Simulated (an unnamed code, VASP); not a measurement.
# SnSe2: VASP beside the unnamed code, part 2 of 2

One calculation is typed for both programs; each brings its own data sets. How far apart do they land? Of the first pair: The structure shown is the start of the unnamed-code relaxation below; VASP solves that cell, so the two are compared at the walk's first step.

VASP 6.6.1 and the unnamed code.

So far. Step 3 (VASP: single point, PBE with D3(BJ), start cell, pair 1): The run ends at a pressure of -1.23 GPa, with forces up to 0.082 eV/Å. Step 6 (VASP: single point, PBE with D3(BJ), cell relaxed in …): The run ends at a pressure of -0.62 GPa, with forces up to 0.014 eV/Å.

## (8) the unnamed code: relaxation, PBE with D3(BJ)

Level of this step: the unnamed code beside VASP: Kohn-Sham DFT, plane waves, PBE with D3(BJ) (unnamed code).

This run makes the geometry at which the two programs are then compared. The cell compared in this pair holds 77.76 Å³, against 77.28 Å³ for the pair before.

The structure compared here is the end of the unnamed-code relaxation.

input.yaml reads:

```yaml
crystal:
  lattice:
    - [3.9163883035, 0.0, 0.0]
    - [-1.9581941518, 3.3916917619, 0.0]
    - [0.0, 0.0, 5.9334991468]
  atoms:
    - { symbol: Se, position: [0.3333333333, 0.6666666667, 0.26643883] }
    - { symbol: Se, position: [0.6666666667, 0.3333333333, 0.73356117] }
    - { symbol: Sn, position: [0.0, 0.0, 0.0] }
kpoints:
  mp_grid: { grid: [21, 21, 10] }
hamiltonian:
  xc: pbe
  dispersion: d3bj
  pseudopotentials: { kind: paw, paw: { folder: soft_1 } }
scf:
  occupations: { method: gaussian, width: 0.02 }
output:
  forces: true
  stress: true
  eigenvalues: true
relax:
  adjacent_minimum: "off"
  f_tol: 0.001
  max_steps: 60
  cell: { stress_tol: 0.01, fix: [a, b, gamma] }
```

Launch:

```sh
$ dft run input.yaml --threads 4 --pin off --max-ram 10240MiB --backend cpu --events-out ev --progress --plain --runs-dir out
```

Numbers of over 12 decimals in the logs are rounded to 6 here.

The log of the run:

```text
[...]
Crystal: 3 atoms, lattice volume = 78.816 Å³
Basis set: ecut = 420 eV, 1531 PW (Γ), exchange–correlation on 54×54×80 points (8 copies of the dense FFT grid, shifted against one another)
Bands: 28, of which v1, the nominal top of the filled ones, is band 23 counted from 1 (22 counted from 0)
Symmetry: 12 space group operations
[...]
k-points: 436 of 4410
[...]
--- Relaxed structure (5 steps of the walk, 4 accepted, 1 SCFs on fresh bases) ---
[...]
cell:  # Å, volume = 77.7550 Å³
    - [3.916388, 2.8867505432741512e-11, 0]
    - [-1.958194, 3.391692, 0]
    - [0, 0, 5.853644]
  atoms:
    - { symbol: Se, position: [0.333333, 0.666667, 0.267877] }
    - { symbol: Se, position: [0.666667, 0.333333, 0.732123] }
    - { symbol: Sn, position: [0, 0, 0] }
[key lines of the parts left out:]
SCF converged after 6 iterations
Free energy (F): -16964.501258 eV
Fermi energy:    8.257475 eV
P = ⅓ Tr σ = -1.3055 GPa (-13.055 kbar)
```

The job ended after 74 s (4 threads of Intel Xeon Platinum 8375C at 2.90GHz (Ice Lake), shared host; peak memory 1 GiB).

## (9) VASP: single point, PBE with D3(BJ), cell relaxed in part, pair 3

The same cell, functional, mesh and smearing now go to VASP, with its own data sets.

INCAR reads:

```
SYSTEM = SnSe2
PREC = Accurate
ENCUT = 500
EDIFF = 1E-06
NELM = 120
ISMEAR = 0
SIGMA = 0.02
LREAL = .FALSE.
ALGO = Normal
GGA = PE
IVDW = 12
NBANDS = 19
LORBIT = 11
LWAVE = .FALSE.
LCHARG = .FALSE.
ISIF = 2
LASPH = .TRUE.
GGA_COMPAT = .FALSE.
EFERMI = MIDGAP
KPAR = 2
```

POSCAR reads:

```
SnSe2
1.0
    3.9163883035      0.0000000000      0.0000000000
   -1.9581941518      3.3916917619      0.0000000000
    0.0000000000      0.0000000000      5.8536442361
Se Sn
2 1
Direct
    0.3333333333      0.6666666667      0.2678774057
    0.6666666667      0.3333333333      0.7321225943
    0.0000000000      0.0000000000      0.0000000000
```

KPOINTS reads:

```
Automatic mesh
0
Gamma
21 21 10
0 0 0
```

PAW data sets: Se and Sn_d (PBE family, release 64).

Launch:

```sh
$ mpirun -np 2 vasp_std
```

The log of the run:

```text
[... set-up lines as in an earlier step ...]
 entering main loop
       N       E                     dE             d eps       ncg     rms          rms(c)
DAV:   1     0.198383927287E+03    0.19838E+03   -0.12042E+04 16810   0.151E+03
DAV:   2     0.102707108009E+02   -0.18811E+03   -0.18217E+03 17849   0.375E+02
DAV:   3    -0.112762889586E+02   -0.21547E+02   -0.20886E+02 20389   0.114E+02
DAV:   4    -0.120367290440E+02   -0.76044E+00   -0.75867E+00 19719   0.221E+01
[...]
DAV:  10    -0.118023259914E+02   -0.18127E-04   -0.13606E-04 20776   0.790E-02    0.302E-02
DAV:  11    -0.118023565427E+02   -0.30551E-04   -0.46589E-05 17306   0.414E-02    0.107E-02
DAV:  12    -0.118023564617E+02    0.80983E-07   -0.27946E-06 18992   0.120E-02
   1 F= -.12880120E+02 E0= -.12880120E+02  d E =-.119613E-12
```

From OUTCAR (step 9):

```text
 Edisp (eV)   -1.07776

  Total      -0.91989    -0.91989     0.03655     0.00000    -0.00000     0.00000
  in kB     -18.95477   -18.95477     0.75309     0.00000    -0.00000     0.00000
  external pressure =      -12.39 kB  Pullay stress =        0.00 kB

 POSITION                                       TOTAL-FORCE (eV/Angst)
 -----------------------------------------------------------------------------------
     -0.00000      2.26113      1.56806        -0.000000      0.000000      0.013443
      1.95819      1.13056      4.28559         0.000000     -0.000000     -0.013443
      0.00000      0.00000      0.00000        -0.000000     -0.000000      0.000000
 -----------------------------------------------------------------------------------
    total drift:                               -0.000000      0.000000     -0.000000

  FREE ENERGIE OF THE ION-ELECTRON SYSTEM (eV)
  ---------------------------------------------------
  free  energy   TOTEN  =       -12.8801198906 eV

  energy  without entropy=      -12.8801198906  energy(sigma->0) =      -12.88011989

[... 1 part as in an earlier step ...]

[... 2 further parts left out ...]
[key lines of the parts left out:]
E-fermi :   4.5763
```

The run ends at a pressure of -1.24 GPa, with forces up to 0.013 eV/Å.

## (10) Side by side

What differs besides the data sets and the points named for the pairs above, as far as they apply: the data sets hold 46 valence electrons in the unnamed code (on its PAW soft_1 files) and 26 in VASP. Total energies have different zeros and are not compared.

Compared:

| quantity | unnamed code | VASP | difference |
| --- | --- | --- | --- |
| pressure (GPa) | -1.31 | -1.24 | -0.07 |
| gap on the k mesh (eV) | 0.183 | 0.178 | +0.005 |

The largest component of a force difference here is 13 meV/Å. A gap on the mesh is an upper bound, since the band edges may lie between its points.

## (11) Results

| Item | Value |
| --- | --- |
| r.m.s. force difference (single point, PBE with D3(BJ), start cell, pair 1) | 6.1 meV/Å |
| difference in gap on the k mesh (single point, PBE with D3(BJ), cell relaxed in part, pair 2) | 0.0046 eV |
| r.m.s. force difference (single point, PBE with D3(BJ), cell relaxed in part, pair 2) | 6.3 meV/Å |
| difference in gap on the k mesh (single point, PBE with D3(BJ), cell relaxed in part, pair 3) | 0.0047 eV |

The r.m.s. force difference is 6.3 meV/Å (single point, PBE with D3(BJ), cell relaxed in part, pair 2), within the 12 meV/Å picked in this series as the mark of a large difference. The data sets hold unlike numbers of valence electrons (46 in the unnamed code and 26 in VASP), so part of the differences may come from the potentials. 1 further pair of this series is not shown here. How closely two codes agree says nothing of how well the functional describes the real material.

[Lines on the potential files, build, host, timing and source positions are cut from VASP's logs without a mark.]

[Logs are printed without paths, hosts, clocks, repeated set-up lines and the standing remarks that a program may print on its own settings, such as how far it seeks lower states.]

[Hosts, paths, dates, database ids (printed as entryN), source tags and the programs' standing remarks are cut or masked in the printed files.]

[VASP runs that did not converge can be left out without a line of their own.]
